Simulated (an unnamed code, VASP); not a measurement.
# Cross-check of GaCo between VASP and the unnamed code, part 2 of 2

Wanted: the spread between two codes on one cell, functional and k mesh. The cell is taken from a series of runs on this material, whose earlier steps may have relaxed, scaled, displaced or heated it; both programs get it as it stands.

VASP 6.6.1 and the unnamed code.

So far: Set-up; the unnamed code: single point, r2SCAN, pair 1.

In doubt: warnings of the run leave room for a lower electronic state (step 2), so energies may not be the lowest and differences between runs may mislead.

## (3) VASP: single point, r2SCAN, pair 1

Level of this step: r2SCAN, spin-polarised from a ferromagnetic start; plane waves and PAW (Ga_d, Co) (VASP).

The same cell, functional, mesh and smearing now go to VASP, with its own data sets.

Lines of VASP's logs that name or quote its potential files are left out.

File INCAR:

```
SYSTEM = GaCo
PREC = Accurate
ENCUT = 580
EDIFF = 1E-06
NELM = 200
ISMEAR = -1
SIGMA = 0.1
LREAL = .FALSE.
ALGO = Normal
METAGGA = R2SCAN
LASPH = .TRUE.
NBANDS = 31
ISPIN = 2
MAGMOM = -0.03 -0.03 0.55 0.55
LMAXMIX = 4
LORBIT = 11
LWAVE = .FALSE.
LCHARG = .FALSE.
ISIF = 2
GGA_COMPAT = .FALSE.
LMIXTAU = .TRUE.
KPAR = 2
```

File POSCAR:

```
GaCo
1.0
   -2.8780000000      0.0000000000      0.0000000000
    0.0000000000      2.8780000000      2.8780000000
    0.0000000000      2.8780000000     -2.8780000000
Ga Co
2 2
Direct
    0.5000000000      0.5000000000      0.0000000000
    0.5000000000      0.0000000000      0.5000000000
    0.0000000000      0.0000000000      0.0000000000
    0.0000000000      0.5000000000      0.5000000000
```

File KPOINTS:

```
Automatic mesh
0
Gamma
13 10 10
0 0 0
```

Potentials, in the order of the species: Ga_d and Co (PBE family, release 64).

Launch:

```sh
> mpirun -np 2 vasp_std
```

Numbers of over 12 decimals in the logs are rounded to 6 here.

What it wrote:

```text
[banner, memory and clock lines left out]
running    2 mpi-ranks, on    1 nodes
 distrk:  each k-point on    1 cores,    2 groups
 distr:  one band on    1 cores,    1 groups

 POSCAR found type information on POSCAR GaCo
 POSCAR found :  2 types and       4 ions
|                                                                             |
|               ----> ADVICE to this user running VASP <----                  |
|                                                                             |
|     You enforced a specific xc type in the INCAR file but a different       |
|     [... a line on the potential file left out ...]
|     I HOPE YOU KNOW WHAT YOU ARE DOING!                                     |
|                                                                             |

 LDA part: xc-table for (None), standard interpolation
 POSCAR, INCAR and KPOINTS ok, starting setup
 FFT: planning ... GRIDC
 FFT: planning ... GRID_SOFT
 FFT: planning ... GRID
 WAVECAR not read
 entering main loop
       N       E                     dE             d eps       ncg     rms          rms(c)
DAV:   1     0.292605835604E+03    0.29261E+03   -0.21458E+04 19733   0.283E+03
DAV:   2    -0.189383805732E+02   -0.31154E+03   -0.29480E+03 18333   0.515E+02
DAV:   3    -0.562605617976E+02   -0.37322E+02   -0.36395E+02 19411   0.160E+02
DAV:   4    -0.573125705976E+02   -0.10520E+01   -0.10492E+01 21540   0.301E+01
DAV:   5    -0.573606403542E+02   -0.48070E-01   -0.48064E-01 28659   0.527E+00    0.156E+01
DAV:   6    -0.563903256966E+02    0.97031E+00   -0.39507E+01 19737   0.839E+01    0.209E+01
DAV:   7    -0.500804023898E+02    0.63099E+01   -0.16928E+01 20202   0.548E+01    0.182E+00
DAV:   8    -0.500812818100E+02   -0.87942E-03   -0.11658E+00 21549   0.899E+00    0.198E+00
DAV:   9    -0.501117798262E+02   -0.30498E-01   -0.22141E-01 20334   0.558E+00    0.594E-01
DAV:  10    -0.501361380204E+02   -0.24358E-01   -0.28166E-02 23868   0.129E+00    0.405E-01
DAV:  11    -0.501410549335E+02   -0.49169E-02   -0.29749E-02 26247   0.128E+00    0.238E-01
DAV:  12    -0.501424803274E+02   -0.14254E-02   -0.95859E-03 26955   0.735E-01    0.318E-01
DAV:  13    -0.501417154599E+02    0.76487E-03   -0.19089E-03 21710   0.450E-01    0.117E-01
DAV:  14    -0.501420297955E+02   -0.31434E-03   -0.66017E-04 21718   0.273E-01    0.301E-02
DAV:  15    -0.501420599963E+02   -0.30201E-04   -0.75082E-05 21390   0.802E-02    0.150E-02
DAV:  16    -0.501420664742E+02   -0.64779E-05   -0.69997E-06 20847   0.191E-02    0.669E-03
DAV:  17    -0.501420706207E+02   -0.41466E-05   -0.45575E-06 15952   0.202E-02    0.219E-03
DAV:  18    -0.501420730315E+02   -0.24108E-05   -0.55399E-07 10780   0.811E-03    0.182E-03
DAV:  19    -0.501420733082E+02   -0.27672E-06   -0.15891E-07 10381   0.433E-03
   1 F= -.50142073E+02 E0= -.50108510E+02  d E =-.671261E-01  mag=     0.8760
```

From OUTCAR (step 3):

```text
ion  position               nearest neighbor table
   1  0.500  0.500  0.000-   3 2.49   4 2.49   4 2.49   3 2.49   3 2.49   4 2.49   4 2.49   3 2.49
                             2 2.88   2 2.88   2 2.88   2 2.88
   2  0.500  0.000  0.500-   3 2.49   4 2.49   3 2.49   4 2.49   3 2.49   4 2.49   3 2.49   4 2.49
                             1 2.88   1 2.88   1 2.88   1 2.88
   3  0.000  0.000  0.000-   1 2.49   2 2.49   2 2.49   1 2.49   1 2.49   2 2.49   2 2.49   1 2.49
                             4 2.88   4 2.88   4 2.88   4 2.88
   4  0.000  0.500  0.500-   1 2.49   2 2.49   1 2.49   2 2.49   1 2.49   2 2.49   1 2.49   2 2.49
                             3 2.88   3 2.88   3 2.88   3 2.88

  LATTYP: Found a simple tetragonal cell.
 ALAT       =     4.0701066325
 C/A-ratio  =     0.7071067812

 Subroutine GETGRP returns: Found 16 space group operations
 (whereof 16 operations were pure point group operations)

The static configuration has the point symmetry D_4h.

 Found    147 irreducible k-points:

   k-points           NKPTS =    147   k-points in BZ     NKDIM =    147   number of bands    NBANDS=     31

   dimension x,y,z NGX =    24 NGY =   32 NGZ =   32
   dimension x,y,z NGXF=    48 NGYF=   64 NGZF=   64

   ENCUT  =  580.0 eV  42.63 Ry    6.53 a.u.   5.65  7.99  7.99*2*pi/ulx,y,z

   NELECT =      44.0000    total number of electrons

 k-points in reciprocal lattice and weights: Automatic mesh
   0.00000000  0.00000000  0.00000000       0.001
   0.07692308  0.00000000  0.00000000       0.002
   0.15384615  0.00000000  0.00000000       0.002
   0.23076923  0.00000000  0.00000000       0.002
   0.30769231  0.00000000  0.00000000       0.002
   0.38461538  0.00000000  0.00000000       0.002
   0.46153846  0.00000000  0.00000000       0.002
   0.00000000  0.10000000  0.00000000       0.003
   0.07692308  0.10000000  0.00000000       0.006
[...]
0.38461538  0.50000000  0.50000000       0.002
   0.46153846  0.50000000  0.50000000       0.002

 average (electrostatic) potential at core
       1 -65.5035       2 -65.5035       3 -83.4184       4 -83.4184

 E-fermi :   9.4297

 spin component 1
 k-point     1 :       0.0000    0.0000    0.0000
  band No.  band energies     occupation
    ...
     19       8.1278      1.00000
     20       8.6190      0.99970
     21       8.6192      0.99970
     22       8.6192      0.99970
     23       8.7560      0.99881
     24      11.8598      0.00000
     25      12.7610      0.00000
     26      15.1793      0.00000
     27      15.1793      0.00000
     28      15.1796      0.00000
    ...

 k-point     2 :       0.0769    0.0000    0.0000
  band No.  band energies     occupation
    ...
     19       8.3679      0.99998
     20       8.5464      0.99985
     21       8.5464      0.99985
     22       8.6193      0.99970
     23       8.7580      0.99879
     24      11.8362      0.00000
     25      12.7807      0.00000
     26      14.2344      0.00000
     27      15.3806      0.00000
     28      15.3806      0.00000
    ...

 k-point     3 :       0.1538    0.0000    0.0000
  band No.  band energies     occupation
    ...
     19       8.3581      0.99998
     20       8.6202      0.99969
     21       8.7634      0.99872
     22       8.9668      0.99033
     23       8.9668      0.99033
     24      11.7599      0.00000
     25      12.4554      0.00000
     26      12.8433      0.00000
     27      15.9545      0.00000
     28      15.9545      0.00000
    ...

 k-point     4 :       0.2308    0.0000    0.0000
  band No.  band energies     occupation
    ...
     17       7.5102      1.00000
     18       8.1200      1.00000
     19       8.1200      1.00000
     20       8.6214      0.99969
     21       8.7712      0.99862
     22       9.7919      0.02601
     23       9.7919      0.02601
     24      10.8154      0.00000
     25      11.6129      0.00000
     26      12.9594      0.00000
    ...

 k-point     5 :       0.3077    0.0000    0.0000
  band No.  band energies     occupation
    ...
     17       7.8936      1.00000
     18       7.8936      1.00000
     19       8.0134      1.00000
     20       8.6227      0.99969
     21       8.7793      0.99850
     22       9.7581      0.03613
     23      10.7945      0.00000
     24      10.7945      0.00000
     25      11.3669      0.00000
     26      13.1440      0.00000
    ...

 k-point     6 :       0.3846    0.0000    0.0000
  band No.  band energies     occupation
    ...
     18       7.7220      1.00000
     19       8.4733      0.99993
     20       8.6238      0.99968
     21       8.7861      0.99840
     22       9.3135      0.76164
     23      11.0281      0.00000
     24      11.9544      0.00000
     25      11.9544      0.00000
     26      13.3935      0.00000
     27      14.9949      0.00000
    ...

  Total       -1.4176291     -1.4008696     -1.4008696      0.0000000      0.0000000      0.0000000
  in kB      -47.6398986    -47.0766902    -47.0766902      0.0000000      0.0000000      0.0000000
  external PRESSURE =     -47.2644264 kB  Pullay stress =       0.0000000 kB

  energy-cutoff  :      580.00
  volume of cell :       47.68
      direct lattice vectors                 reciprocal lattice vectors
    -2.878000000  0.000000000  0.000000000    -0.347463516  0.000000000  0.000000000
     0.000000000  2.878000000  2.878000000     0.000000000  0.173731758  0.173731758
     0.000000000  2.878000000 -2.878000000     0.000000000  0.173731758 -0.173731758

 POSITION                                       TOTAL-FORCE (eV/Angst)
 -----------------------------------------------------------------------------------
     -1.43900      1.43900      1.43900         0.000000      0.000000      0.000000
     -1.43900      1.43900     -1.43900         0.000000     -0.000000      0.000000
      0.00000      0.00000      0.00000        -0.000000      0.000000     -0.000000
      0.00000      2.87800      0.00000        -0.000000      0.000000     -0.000000
 -----------------------------------------------------------------------------------
    total drift:                               -0.000000     -0.000000      0.000000

  FREE ENERGIE OF THE ION-ELECTRON SYSTEM (eV)
  ---------------------------------------------------
  free  energy   TOTEN  =       -50.1420733082 eV

  energy  without entropy=      -50.0749471810  energy(sigma->0) =      -50.10851024

 total charge
# of ion       s       p       d       tot
------------------------------------------
    1        0.817   0.889  10.055  11.762
    2        0.817   0.889  10.055  11.762
    3        0.410   0.478   7.499   8.387
    4        0.410   0.478   7.499   8.387
--------------------------------------------------
tot          2.455   2.736  35.109  40.299

 magnetization (x)
# of ion       s       p       d       tot
------------------------------------------
    1       -0.003  -0.023  -0.014  -0.041
    2       -0.003  -0.023  -0.014  -0.041
    3        0.000  -0.017   0.549   0.532
    4        0.000  -0.017   0.549   0.532
--------------------------------------------------
tot         -0.005  -0.081   1.068   0.982

[... 6 further parts left out ...]
```

The magnetic state follows from one typed start and may not be the lowest. SCAN-type functionals tend to overstate the moments of itinerant magnets.

## (4) Side by side

Known differences besides the potentials themselves: VASP starts from the moments at which the unnamed code ended; VASP keeps PBE cores, the unnamed code makes them for the functional; the data sets hold 60 valence electrons in the unnamed code (on its default PAW (the set named soft_2) files) and 44 in VASP; the cutoff is 500 eV in the unnamed code and 580 eV in VASP; site moments are counted in spheres of each program's own size. Total energies have different zeros and are not compared.

The two programs side by side:

```csv
quantity,unnamed code,VASP,difference
total moment (μB),0.89,0.88,+0.01
moment on Co4 (μB),0.55,0.53,+0.02
moment on Co3 (μB),0.55,0.53,+0.02
```

## (5) the unnamed code: single point, r2SCAN, pair 2

A single point takes one fixed geometry, so differences don't come from the geometry; what else differs is listed under the comparison.

The cell is taken from a series of runs on this material, whose earlier steps may have relaxed, scaled, displaced or heated it; both programs get it as it stands.

File input.yaml:

```yaml
crystal:
  lattice:
    - [-2.878, 0.0, 0.0]
    - [0.0, 2.878, 2.878]
    - [0.0, 2.878, -2.878]
  atoms:
    - { symbol: Ga, position: [0.5, 0.5, 0.0] }
    - { symbol: Ga, position: [0.5, 0.0, 0.5] }
    - { symbol: Co, position: [0.0, 0.0, 0.0], spin: 2.0 }
    - { symbol: Co, position: [0.0, 0.5, 0.5], spin: -2.0 }
magnetization:
  spin_polarized: true
kpoints:
  mp_grid: { grid: [13, 10, 10] }
hamiltonian:
  xc: r2scan
scf:
  occupations: { method: fermi_dirac, width: 0.1 }
output:
  eigenvalues: true
```

Launch:

```sh
> dft run input.yaml --threads 4 --pin off --max-ram 8192MiB --backend cpu --events-out ev --progress --plain --runs-dir out
```

What it wrote:

```text
[...]
Crystal: 4 atoms, lattice volume = 47.676 Å³
Basis set: ecut = 500 eV, 1243 PW (Γ), exchange–correlation on 96×120×120 points (64 copies of the dense FFT grid, shifted against one another)
Bands: 39, of which v1, the nominal top of the filled ones, is band 30 counted from 1 (29 counted from 0)
Symmetry: 16 space group operations
[...]
k-points: 147 of 1300
[...]
k-point 0 ↑: bands = [... 26 lower, 15.1788, 15.8268, 15.9764, 15.9764, 16.7549, 19.1249, 20.1328, 22.2442, ... 5 higher]
  k-point 1 ↑: bands = [... 26 lower, 15.1860, 15.7710, 15.9309, 15.9679, 16.8000, 19.2775, 20.4701, 21.8797, ... 5 higher]
  k-point 2 ↑: bands = [... 26 lower, 15.2053, 15.6392, 15.8180, 15.9450, 16.9442, 19.4350, 21.0368, 21.3133, ... 5 higher]
  k-point 146 ↓: bands = [... 26 lower, 14.9954, 15.3158, 15.3158, 15.6786, 16.2190, 17.2594, 19.1657, 19.1657, ... 5 higher]
[key lines of the parts left out:]
SCF converged after 19 iterations
Magnetization: 0.0000 μB (30.0000 up, 30.0000 down)
Free energy (F): -17844.378896 eV
Fermi energy:    16.814469 eV
```

Run time: 17 s. Hardware: 4 threads of Arm Neoverse V2, shared host; peak memory 0.81 GiB.

## (6) VASP: single point, r2SCAN, pair 2

The same cell, functional, mesh and smearing now go to VASP, with its own data sets.

INCAR, as its differences from that of step 3:

```diff
@@ -11,5 +11,5 @@
 LASPH = .TRUE.
-NBANDS = 31
+NBANDS = 30
 ISPIN = 2
-MAGMOM = -0.03 -0.03 0.55 0.55
+MAGMOM = -0 0 0.81 -0.81
 LMAXMIX = 4
```

POSCAR is that of step 3.

KPOINTS is that of step 3.

Launch:

```sh
> mpirun -np 2 vasp_std
```

What it wrote:

```text
[banner, memory and clock lines left out]
running    2 mpi-ranks, on    1 nodes
[...]
[... a notice as in an earlier step ...]

 LDA part: xc-table for (None), standard interpolation
 POSCAR, INCAR and KPOINTS ok, starting setup
[...]
entering main loop
       N       E                     dE             d eps       ncg     rms          rms(c)
DAV:   1     0.290898216462E+03    0.29090E+03   -0.21944E+04 18908   0.297E+03
DAV:   2    -0.196642528692E+02   -0.31056E+03   -0.29590E+03 17730   0.524E+02
DAV:   3    -0.563161660211E+02   -0.36652E+02   -0.35768E+02 18744   0.164E+02
DAV:   4    -0.573505758551E+02   -0.10344E+01   -0.10309E+01 20866   0.308E+01
[...]
DAV:  16    -0.501777386602E+02   -0.52206E-05   -0.62545E-06 18818   0.243E-02    0.447E-03
DAV:  17    -0.501777412423E+02   -0.25821E-05   -0.11223E-06 10398   0.106E-02    0.307E-03
DAV:  18    -0.501777413939E+02   -0.15156E-06   -0.52697E-07  9990   0.869E-03
   1 F= -.50177741E+02 E0= -.50152740E+02  d E =-.500027E-01  mag=     0.0000
```

From OUTCAR (step 6):

```text
  Total       -0.3120145     -1.4964168     -1.4964168      0.0000000      0.0000000     -0.0000000
  in kB      -10.4853526    -50.2875869    -50.2875869      0.0000000      0.0000000     -0.0000000
  external PRESSURE =     -37.0201754 kB  Pullay stress =       0.0000000 kB

 POSITION                                       TOTAL-FORCE (eV/Angst)
 -----------------------------------------------------------------------------------
     -1.43900      1.43900      1.43900        -0.000000     -0.000000      0.000000
     -1.43900      1.43900     -1.43900        -0.000000      0.000000     -0.000000
      0.00000      0.00000      0.00000        -0.000000      0.000000     -0.000000
      0.00000      2.87800      0.00000         0.000000      0.000000     -0.000000
 -----------------------------------------------------------------------------------
    total drift:                               -0.000000     -0.000000      0.000000

  FREE ENERGIE OF THE ION-ELECTRON SYSTEM (eV)
  ---------------------------------------------------
  free  energy   TOTEN  =       -50.1777413939 eV

  energy  without entropy=      -50.1277387027  energy(sigma->0) =      -50.15274005

 magnetization (x)
# of ion       s       p       d       tot
------------------------------------------
    1        0.000   0.000   0.000   0.000
    2        0.000   0.000   0.000   0.000
    3        0.012   0.006   0.770   0.788
    4       -0.012  -0.006  -0.770  -0.788
--------------------------------------------------
tot          0.000   0.000   0.000   0.000

[... 1 part as in an earlier step ...]

[... 2 further parts left out ...]
[key lines of the parts left out:]
E-fermi :   9.6917
```

The run ends at a pressure of -3.70 GPa.

## (7) Side by side

What differs besides the data sets and the points named for the pairs above, as far as they apply: the data sets hold 60 valence electrons in the unnamed code (on its default PAW (the set named soft_2) files) and 44 in VASP. Total energies have different zeros and are not compared.

The two programs side by side:

```csv
quantity,unnamed code,VASP,difference
moment on Co4 (μB),-0.81,-0.79,-0.02
moment on Co3 (μB),0.81,0.79,+0.02
```

## (8) What came out

```json
{"difference in total moment (single point, r2SCAN, pair 1)": "0.012 μB", "difference in moment on Co4 (single point, r2SCAN, pair 2)": "-0.020 μB"}
```

**Reading.** The difference in total moment is 0.012 μB (single point, r2SCAN, pair 1). The data sets hold unlike numbers of valence electrons (60 in the unnamed code and 44 in VASP), so part of the differences may come from the potentials. Pairs 1 and 2 hold one cell, so they aren't independent. How closely two codes agree says nothing of how well the functional describes the real material.

[Lines on the potential files, build, host, timing and source positions are cut from VASP's logs without a mark.]

[Logs are printed without paths, hosts, clocks, repeated set-up lines and the standing remarks that a program may print on its own settings, such as how far it seeks lower states.]

[Hosts, paths, dates, database ids (printed as entryN), source tags and the programs' standing remarks are cut or masked in the printed files.]

[VASP runs that did not converge can be left out without a line of their own.]
